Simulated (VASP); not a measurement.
# SrCuSn2 (Cmcm) in VASP: a series of runs

The runs below take SrCuSn2 through single point, with r2SCAN.

All numbers are computed with VASP 6.6.1; they aren't measurements. Logs are shortened: lines on timing, memory, paths and dates and some standing lists are left out, and cuts for length are marked.

### 1 The cell of the first run

It takes space group Cmcm (No. 63, orthorhombic). The conventional cell has a = 4.669 Å, b = 19.456 Å, c = 4.575 Å, α = 90.00°, β = 90.00°, γ = 90.00°. Sr (site symmetry m2m) has 10 Sn at 3.50 to 3.76 Å and 5 Cu at 3.53 to 4.20 Å and 2 Sr at 4.58 Å within 4.6 Å. Within 3.4 Å of Cu (site symmetry m2m) lie 5 Sn at 2.58 to 2.74 Å. Sn (site symmetry m2m) has 1 Cu at 2.58 Å and 2 Sn at 2.84 Å within 3.4 Å. Within 3.6 Å of Sn (site symmetry m2m) lie 4 Cu at 2.70 to 2.74 Å and 4 Sn at 3.27 Å and 2 Sr at 3.59 Å.

### 2 Single point, r2SCAN

POSCAR

```
SrCuSn2
1.0
    2.3345061900     -9.7280393800      0.0000000000
    2.3345061900      9.7280393800      0.0000000000
    0.0000000000      0.0000000000      4.5752814300
Sr Cu Sn
2 2 4
Direct
    0.6081280136      0.3918719864      0.2500000000
    0.3918719864      0.6081280136      0.7500000000
    0.8237554802      0.1762445198      0.2500000000
    0.1762445198      0.8237554802      0.7500000000
    0.9566186062      0.0433813938      0.2500000000
    0.0433813938      0.9566186062      0.7500000000
    0.2498458936      0.7501541064      0.2500000000
    0.7501541064      0.2498458936      0.7500000000
```

INCAR.step1

```
SYSTEM = SrCuSn2
  ALGO = Normal
  EDIFF = 1E-5
  ENCUT = 660
  GGA = PE
  GGA_COMPAT = .FALSE.
  ISMEAR = -1
  KPAR = 4
  LASPH = .TRUE.
  LCHARG = .FALSE.
  LREAL = .FALSE.
  LWAVE = .TRUE.
  NBANDS = 59
  NELM = 120
  PREC = Accurate
  SIGMA = 0.1
```

INCAR.step2

```
SYSTEM = SrCuSn2
  ALGO = Normal
  EDIFF = 1E-6
  ENCUT = 660
  GGA_COMPAT = .FALSE.
  ISIF = 2
  ISMEAR = -1
  ISTART = 1
  KPAR = 4
  LASPH = .TRUE.
  LCHARG = .FALSE.
  LMIXTAU = .TRUE.
  LREAL = .FALSE.
  LWAVE = .FALSE.
  METAGGA = R2SCAN
  NBANDS = 59
  NELM = 120
  PREC = Accurate
  SIGMA = 0.1
```

KPOINTS

```
k-points
0
G
  7 7 7
  0 0 0
```

Potentials or basis: VASP PAW PBE potentials, release 64 (Sr_sv, Cu, Sn_d).

Command:

```
$ cat potpaw_PBE.64/Sr_sv/POTCAR potpaw_PBE.64/Cu/POTCAR potpaw_PBE.64/Sn_d/POTCAR > POTCAR
$ cp INCAR.step1 INCAR
$ mpirun -np 4 vasp_std > vasp.out
$ cp INCAR.step2 INCAR
$ mpirun -np 4 vasp_std > vasp.out
```

OUTCAR:

```text
SYSTEM = SrCuSn2
   EDIFF = 1E-6
   ENCUT = 660
   ISIF = 2
   ISMEAR = -1
   ISTART = 1
   LASPH = .TRUE.
   LREAL = .FALSE.
   METAGGA = R2SCAN
   NELM = 120
   PREC = Accurate

 ion  position               nearest neighbor table
   1  0.608  0.392  0.250-   6 3.50   6 3.50   6 3.50   6 3.50   4 3.53   4 3.53   4 3.53   4 3.53
                             8 3.59   8 3.59   7 3.61   7 3.61   5 3.76   5 3.76   2 4.79   2 4.79
   2  0.392  0.608  0.750-   5 3.50   5 3.50   5 3.50   5 3.50   3 3.53   3 3.53   3 3.53   3 3.53
                             7 3.59   7 3.59   8 3.61   8 3.61   6 3.76   6 3.76   1 4.79   1 4.79
   3  0.824  0.176  0.250-   5 2.58   8 2.70   8 2.70   7 2.74   7 2.74   2 3.53   2 3.53   2 3.53
                             2 3.53
   4  0.176  0.824  0.750-   6 2.58   7 2.70   7 2.70   8 2.74   8 2.74   1 3.53   1 3.53   1 3.53
                             1 3.53
   5  0.957  0.043  0.250-   3 2.58   6 2.84   6 2.84   2 3.50   2 3.50   2 3.50   2 3.50   1 3.76
                             1 3.76
   6  0.043  0.957  0.750-   4 2.58   5 2.84   5 2.84   1 3.50   1 3.50   1 3.50   1 3.50   2 3.76
                             2 3.76
   7  0.250  0.750  0.250-   4 2.70   4 2.70   3 2.74   3 2.74   8 3.27   8 3.27   8 3.27   8 3.27
                             2 3.59   2 3.59   1 3.61   1 3.61
   8  0.750  0.250  0.750-   3 2.70   3 2.70   4 2.74   4 2.74   7 3.27   7 3.27   7 3.27   7 3.27
                             1 3.59   1 3.59   2 3.61   2 3.61

  LATTYP: Found a base centered orthorhombic cell.
 ALAT       =     4.6690123800
 B/A-ratio  =     4.1670651471
 C/A-ratio  =     0.9799248872

  Lattice vectors:

 A1 = (   2.3345061900,  -9.7280393800,   0.0000000000)
 A2 = (   2.3345061900,   9.7280393800,   0.0000000000)
 A3 = (   0.0000000000,   0.0000000000,   4.5752814300)

Analysis of symmetry for initial positions (statically):
=====================================================================
 Subroutine PRICEL returns:
 Original cell was already a primitive cell.

 Routine SETGRP: Setting up the symmetry group for a
 base centered orthorhombic supercell.

 Subroutine GETGRP returns: Found  8 space group operations
 (whereof  4 operations were pure point group operations)
 out of a pool of  8 trial point group operations.

The static configuration has the point symmetry C_2h.
 The point group associated with its full space group is D_2h.

Analysis of symmetry for dynamics (positions and initial velocities):
=====================================================================
 Subroutine PRICEL returns:
 Original cell was already a primitive cell.

 Routine SETGRP: Setting up the symmetry group for a
 base centered orthorhombic supercell.

 Subroutine GETGRP returns: Found  8 space group operations
[... 126 lines left out ...]
   PSTRESS=    0.0 pullay stress
   NELECT =      98.0000    total number of electrons
   NUPDOWN=      -1.0000    fix difference up-down
   EMIN   =  10.00;   EMAX   =-10.00  energy-range for DOS
   EFERMI =   0.00;   METHOD = LEGACY
   ISMEAR =    -1;   SIGMA  =   0.10  broadening in eV -4-tet -1-fermi 0-gaus
   EFERMI_NEDOS =   21; number of points for ismear=-14 and -15
   IALGO  =     38    algorithm
   IMIX   =      4    mixing-type and parameters
     AMIX     =   0.40;   BMIX     =  1.00
     AMIX_MAG =   1.60;   BMIX_MAG =  1.00
  volume/ion in A,a.u.               =      25.98       175.30
  Fermi-wavevector in a.u.,A,eV,Ry     =   1.274268  2.408018 22.092584  1.623759
  Thomas-Fermi vector in A             =   2.407045
   LORBIT       =      0    0 simple, 1 ext, 2 COOP (PROOUT), +10 PAW based schemes
   METAGGA = R2SCAN    functional components
   LHFCALC =     F    Hartree Fock is set to
   AEXX    =    0.0000 exact exchange contribution
   IVDW    =     0    specifies the selected vdW correction
   LEPSILON=     F    determine dielectric tensor
   LRPA    =     F    only Hartree local field effects (RPA)
 non-spin polarized calculation
  energy-cutoff  :      660.00
  volume of cell :      207.81
 maximum number of plane-waves:      8033
   NGX = 41   NGY = 41   NGZ = 19

 number of electron      98.0000008 magnetization

 Free energy of the ion-electron system (eV)
  ---------------------------------------------------
  ext. energy  EPLUGINS =         0.00000000
  ---------------------------------------------------
  free energy    TOTEN  =      -154.63668550 eV

  energy without entropy =     -154.53931454  energy(sigma->0) =     -154.58800002

 E-fermi :   5.8921     XC(G=0): -10.6258

 val. band max:        5.8781656875   @ k =   0.2857   0.2857   0.0000
 cond. band min:       5.9015230553   @ k =   0.4286   0.4286   0.1429
 fundamental gap:      0.0233573678
 Fermi energy:         5.8920864879

 k-point     1 :       0.0000    0.0000    0.0000
  band No.  band energies     occupation
      1     -31.2356      2.00000
      2     -31.2345      2.00000
      3     -16.1908      2.00000
      4     -16.1560      2.00000
      5     -16.1361      2.00000
      6     -16.0315      2.00000
[... 1477 lines left out ...]
     58      10.0870      0.00000
     59      10.1259      0.00000

 [... further k-points ...]

------------------------ aborting loop because EDIFF is reached ----------------------------------------

  FORCE on cell =-STRESS in cart. coord.  units (eV):
  Direction    XX          YY          ZZ          XY          YZ          ZX
  --------------------------------------------------------------------------------------
  -------------------------------------------------------------------------------------
  Total       -1.0902443     -1.0258987     -1.1763171      0.0000000      0.0000000      0.0000000
  in kB       -8.4055519     -7.9094613     -9.0691556      0.0000000      0.0000000      0.0000000
  external PRESSURE =      -8.4613896 kB  Pullay stress =       0.0000000 kB

 VOLUME and BASIS-vectors are now :
 -----------------------------------------------------------------------------
  energy-cutoff  :      660.00
  volume of cell :      207.81
      direct lattice vectors                 reciprocal lattice vectors
     2.334506190 -9.728039380  0.000000000     0.214178057 -0.051397818  0.000000000
     2.334506190  9.728039380  0.000000000     0.214178057  0.051397818  0.000000000
     0.000000000  0.000000000  4.575281430     0.000000000  0.000000000  0.218565790

 POSITION                                       TOTAL-FORCE (eV/Angst)
 -----------------------------------------------------------------------------------
      2.33451     -2.10375      1.14382         0.000000      0.005609      0.000000
      2.33451      2.10375      3.43146         0.000000     -0.005609      0.000000
      2.33451     -6.29901      1.14382         0.000000     -0.009424      0.000000
      2.33451      6.29901      3.43146         0.000000      0.009424      0.000000
      2.33451     -8.88401      1.14382         0.000000     -0.007980     -0.000000
      2.33451      8.88401      3.43146         0.000000      0.007980     -0.000000
      2.33451      4.86702      1.14382         0.000000      0.000244      0.000000
      2.33451     -4.86702      3.43146         0.000000     -0.000244      0.000000
 -----------------------------------------------------------------------------------
    total drift:                                0.000000     -0.000000     -0.000000

  FREE ENERGIE OF THE ION-ELECTRON SYSTEM (eV)
  ---------------------------------------------------
  free  energy   TOTEN  =      -154.6366855032 eV

  energy  without entropy=     -154.5393145401  energy(sigma->0) =     -154.58800002
```

OUTCAR.step1:

```text
SYSTEM = SrCuSn2
   EDIFF = 1E-5
   ENCUT = 660
   GGA = PE
   ISMEAR = -1
   LASPH = .TRUE.
   LREAL = .FALSE.
   NELM = 120
[... 1741 lines left out ...]
      2.33451      8.88401      3.43146         0.000000     -0.029683      0.000000
      2.33451      4.86702      1.14382         0.000000     -0.021944      0.000000
      2.33451     -4.86702      3.43146         0.000000      0.021944      0.000000
 -----------------------------------------------------------------------------------
    total drift:                                0.000000     -0.000000     -0.000000

  FREE ENERGIE OF THE ION-ELECTRON SYSTEM (eV)
  ---------------------------------------------------
  free  energy   TOTEN  =       -29.5168940091 eV

  energy  without entropy=      -29.4118227316  energy(sigma->0) =      -29.46435837
```

OSZICAR.step1:

```text
N       E                     dE             d eps       ncg     rms          rms(c)
DAV:   1     0.128408399480E+04    0.12841E+04   -0.50908E+04  7750   0.272E+03
DAV:   2     0.214867920263E+03   -0.10692E+04   -0.10353E+04  7568   0.739E+02
DAV:   3    -0.112384528179E+02   -0.22611E+03   -0.21849E+03  8029   0.289E+02
DAV:   4    -0.308205793161E+02   -0.19582E+02   -0.18992E+02 10663   0.821E+01
DAV:   5    -0.323628138304E+02   -0.15422E+01   -0.15278E+01 13168   0.216E+01    0.293E+01
DAV:   6    -0.365937433121E+02   -0.42309E+01   -0.93280E+01 11584   0.124E+02    0.193E+01
DAV:   7    -0.294134882872E+02    0.71803E+01   -0.32074E+01 10648   0.657E+01    0.753E+00
DAV:   8    -0.302310785547E+02   -0.81759E+00   -0.87358E+00 10504   0.302E+01    0.823E+00
DAV:   9    -0.295598864705E+02    0.67119E+00   -0.58047E+00 11568   0.329E+01    0.244E+00
DAV:  10    -0.295156766144E+02    0.44210E-01   -0.60594E-01 11688   0.808E+00    0.570E-01
DAV:  11    -0.295184236375E+02   -0.27470E-02   -0.51310E-02 10421   0.857E-01    0.579E-01
DAV:  12    -0.295170668605E+02    0.13568E-02   -0.14722E-02 12896   0.160E+00    0.246E-01
DAV:  13    -0.295172487664E+02   -0.18191E-03   -0.36906E-03 10266   0.278E-01    0.259E-01
DAV:  14    -0.295170288214E+02    0.21994E-03   -0.31775E-04 10168   0.183E-01    0.151E-01
DAV:  15    -0.295169164313E+02    0.11239E-03   -0.21355E-04  8720   0.166E-01    0.609E-02
DAV:  16    -0.295168935399E+02    0.22891E-04   -0.88423E-05  8376   0.958E-02    0.141E-02
DAV:  17    -0.295168940091E+02   -0.46924E-06   -0.12351E-05  5616   0.185E-02
   1 F= -.29516894E+02 E0= -.29464358E+02  d E =-.105071E+00
```

Wall time 18 min (4 MPI ranks of Intel Xeon 6975P-C (Granite Rapids), shared host); peak memory 1.3 GiB.

What came out:

- Free energy: -154.6367 eV
- Pressure: -0.8 GPa
- Largest force: 0.009 eV/Å
- Band gap on the k mesh: zero (band 49 reaches 6.47 eV, above the bottom of band 50 at 4.78 eV)

Forces in eV/Å, atoms in the order of the input:
```
Sr   0.000  0.006  0.000
Sr   0.000 -0.006  0.000
Cu   0.000 -0.009  0.000
Cu   0.000  0.009  0.000
Sn   0.000 -0.008  0.000
Sn   0.000  0.008  0.000
Sn   0.000  0.000  0.000
Sn   0.000  0.000  0.000
```

Stress tensor (GPa, compression positive):
```
-0.84  0.00  0.00
 0.00 -0.79  0.00
 0.00  0.00 -0.91
```

Caveat: the PAW data sets were made with another functional, which shifts forces and pressure a little; spin-orbit coupling is left out, which moves the levels of the heavy elements.

### 3 Single point, r2SCAN

This run uses another cell than the first one, of 24.96 Å³/atom, 0.961 times its volume.

POSCAR

```
SrCuSn2
1.0
    2.3035819400     -9.5991760100      0.0000000000
    2.3035819400      9.5991760100      0.0000000000
    0.0000000000      0.0000000000      4.5146745400
Sr Cu Sn
2 2 4
Direct
    0.6078171212      0.3921828788      0.2500000000
    0.3921828788      0.6078171212      0.7500000000
    0.8240826547      0.1759173453      0.2500000000
    0.1759173453      0.8240826547      0.7500000000
    0.9566876137      0.0433123863      0.2500000000
    0.0433123863      0.9566876137      0.7500000000
    0.2500195125      0.7499804875      0.2500000000
    0.7499804875      0.2500195125      0.7500000000
```

INCAR.step1

```
PREC = Accurate
ENCUT = 660
ISMEAR = -1
SIGMA = 0.1
LREAL = False
LASPH = True
NELM = 120
NBANDS = 59
GGA = PE
ALGO = Normal
EDIFF = 1E-5
LWAVE = True
LCHARG = False
GGA_COMPAT = False
KPAR = 4
```

INCAR.step2

```
PREC = Accurate
ENCUT = 660
EDIFF = 1E-6
ISMEAR = -1
SIGMA = 0.1
LREAL = False
LASPH = True
NELM = 120
ALGO = Normal
ISIF = 2
LWAVE = False
LCHARG = True
METAGGA = R2SCAN
LMIXTAU = True
LVHAR = True
NBANDS = 59
ISTART = 1
GGA_COMPAT = False
KPAR = 4
```

KPOINTS

```
regular mesh
0
Gamma
  7 7 7
```

Potentials or basis: VASP PAW PBE potentials, release 64 (Sr_sv, Cu, Sn_d).

Command:

```
$ cat potpaw_PBE.64/Sr_sv/POTCAR potpaw_PBE.64/Cu/POTCAR potpaw_PBE.64/Sn_d/POTCAR > POTCAR
$ cp INCAR.step1 INCAR
$ mpirun -np 4 vasp_std > vasp.out
$ cp INCAR.step2 INCAR
$ mpirun -np 4 vasp_std > vasp.out
```

Wall time 34 min (4 MPI ranks of AMD EPYC 9R45 (Zen 5), shared host); peak memory 1.3 GiB.

It converged, with:

```yaml
Free_energy: -154.6227 eV
Pressure: 1.4 GPa
Largest_force: 0.015 eV/Å
Band_gap_on_the_k_mesh: zero (band 49 reaches 6.84 eV, above the bottom of band 50 at 5.09 eV)
```

Forces in eV/Å, atoms in the order of the input:
```
Sr   0.000  0.008  0.000
Sr   0.000 -0.008  0.000
Cu   0.000 -0.015  0.000
Cu   0.000  0.015  0.000
Sn   0.000 -0.004  0.000
Sn   0.000  0.004  0.000
Sn   0.000  0.002  0.000
Sn   0.000 -0.002  0.000
```

Stress tensor (GPa, compression positive):
```
1.02 0.00 0.00
0.00 1.75 0.00
0.00 0.00 1.49
```

Levels at points of the mesh, in eV from the Fermi level:
```tsv
k point	band 47	band 48	band 49	band 50	band 51	band 52
(0.00, 0.00, 0.00)	-1.35	-1.14	0.58	0.80	1.63	2.27
```

Caveat: the PAW data sets were made with another functional, which shifts forces and pressure a little; spin-orbit coupling is left out, which moves the levels of the heavy elements.
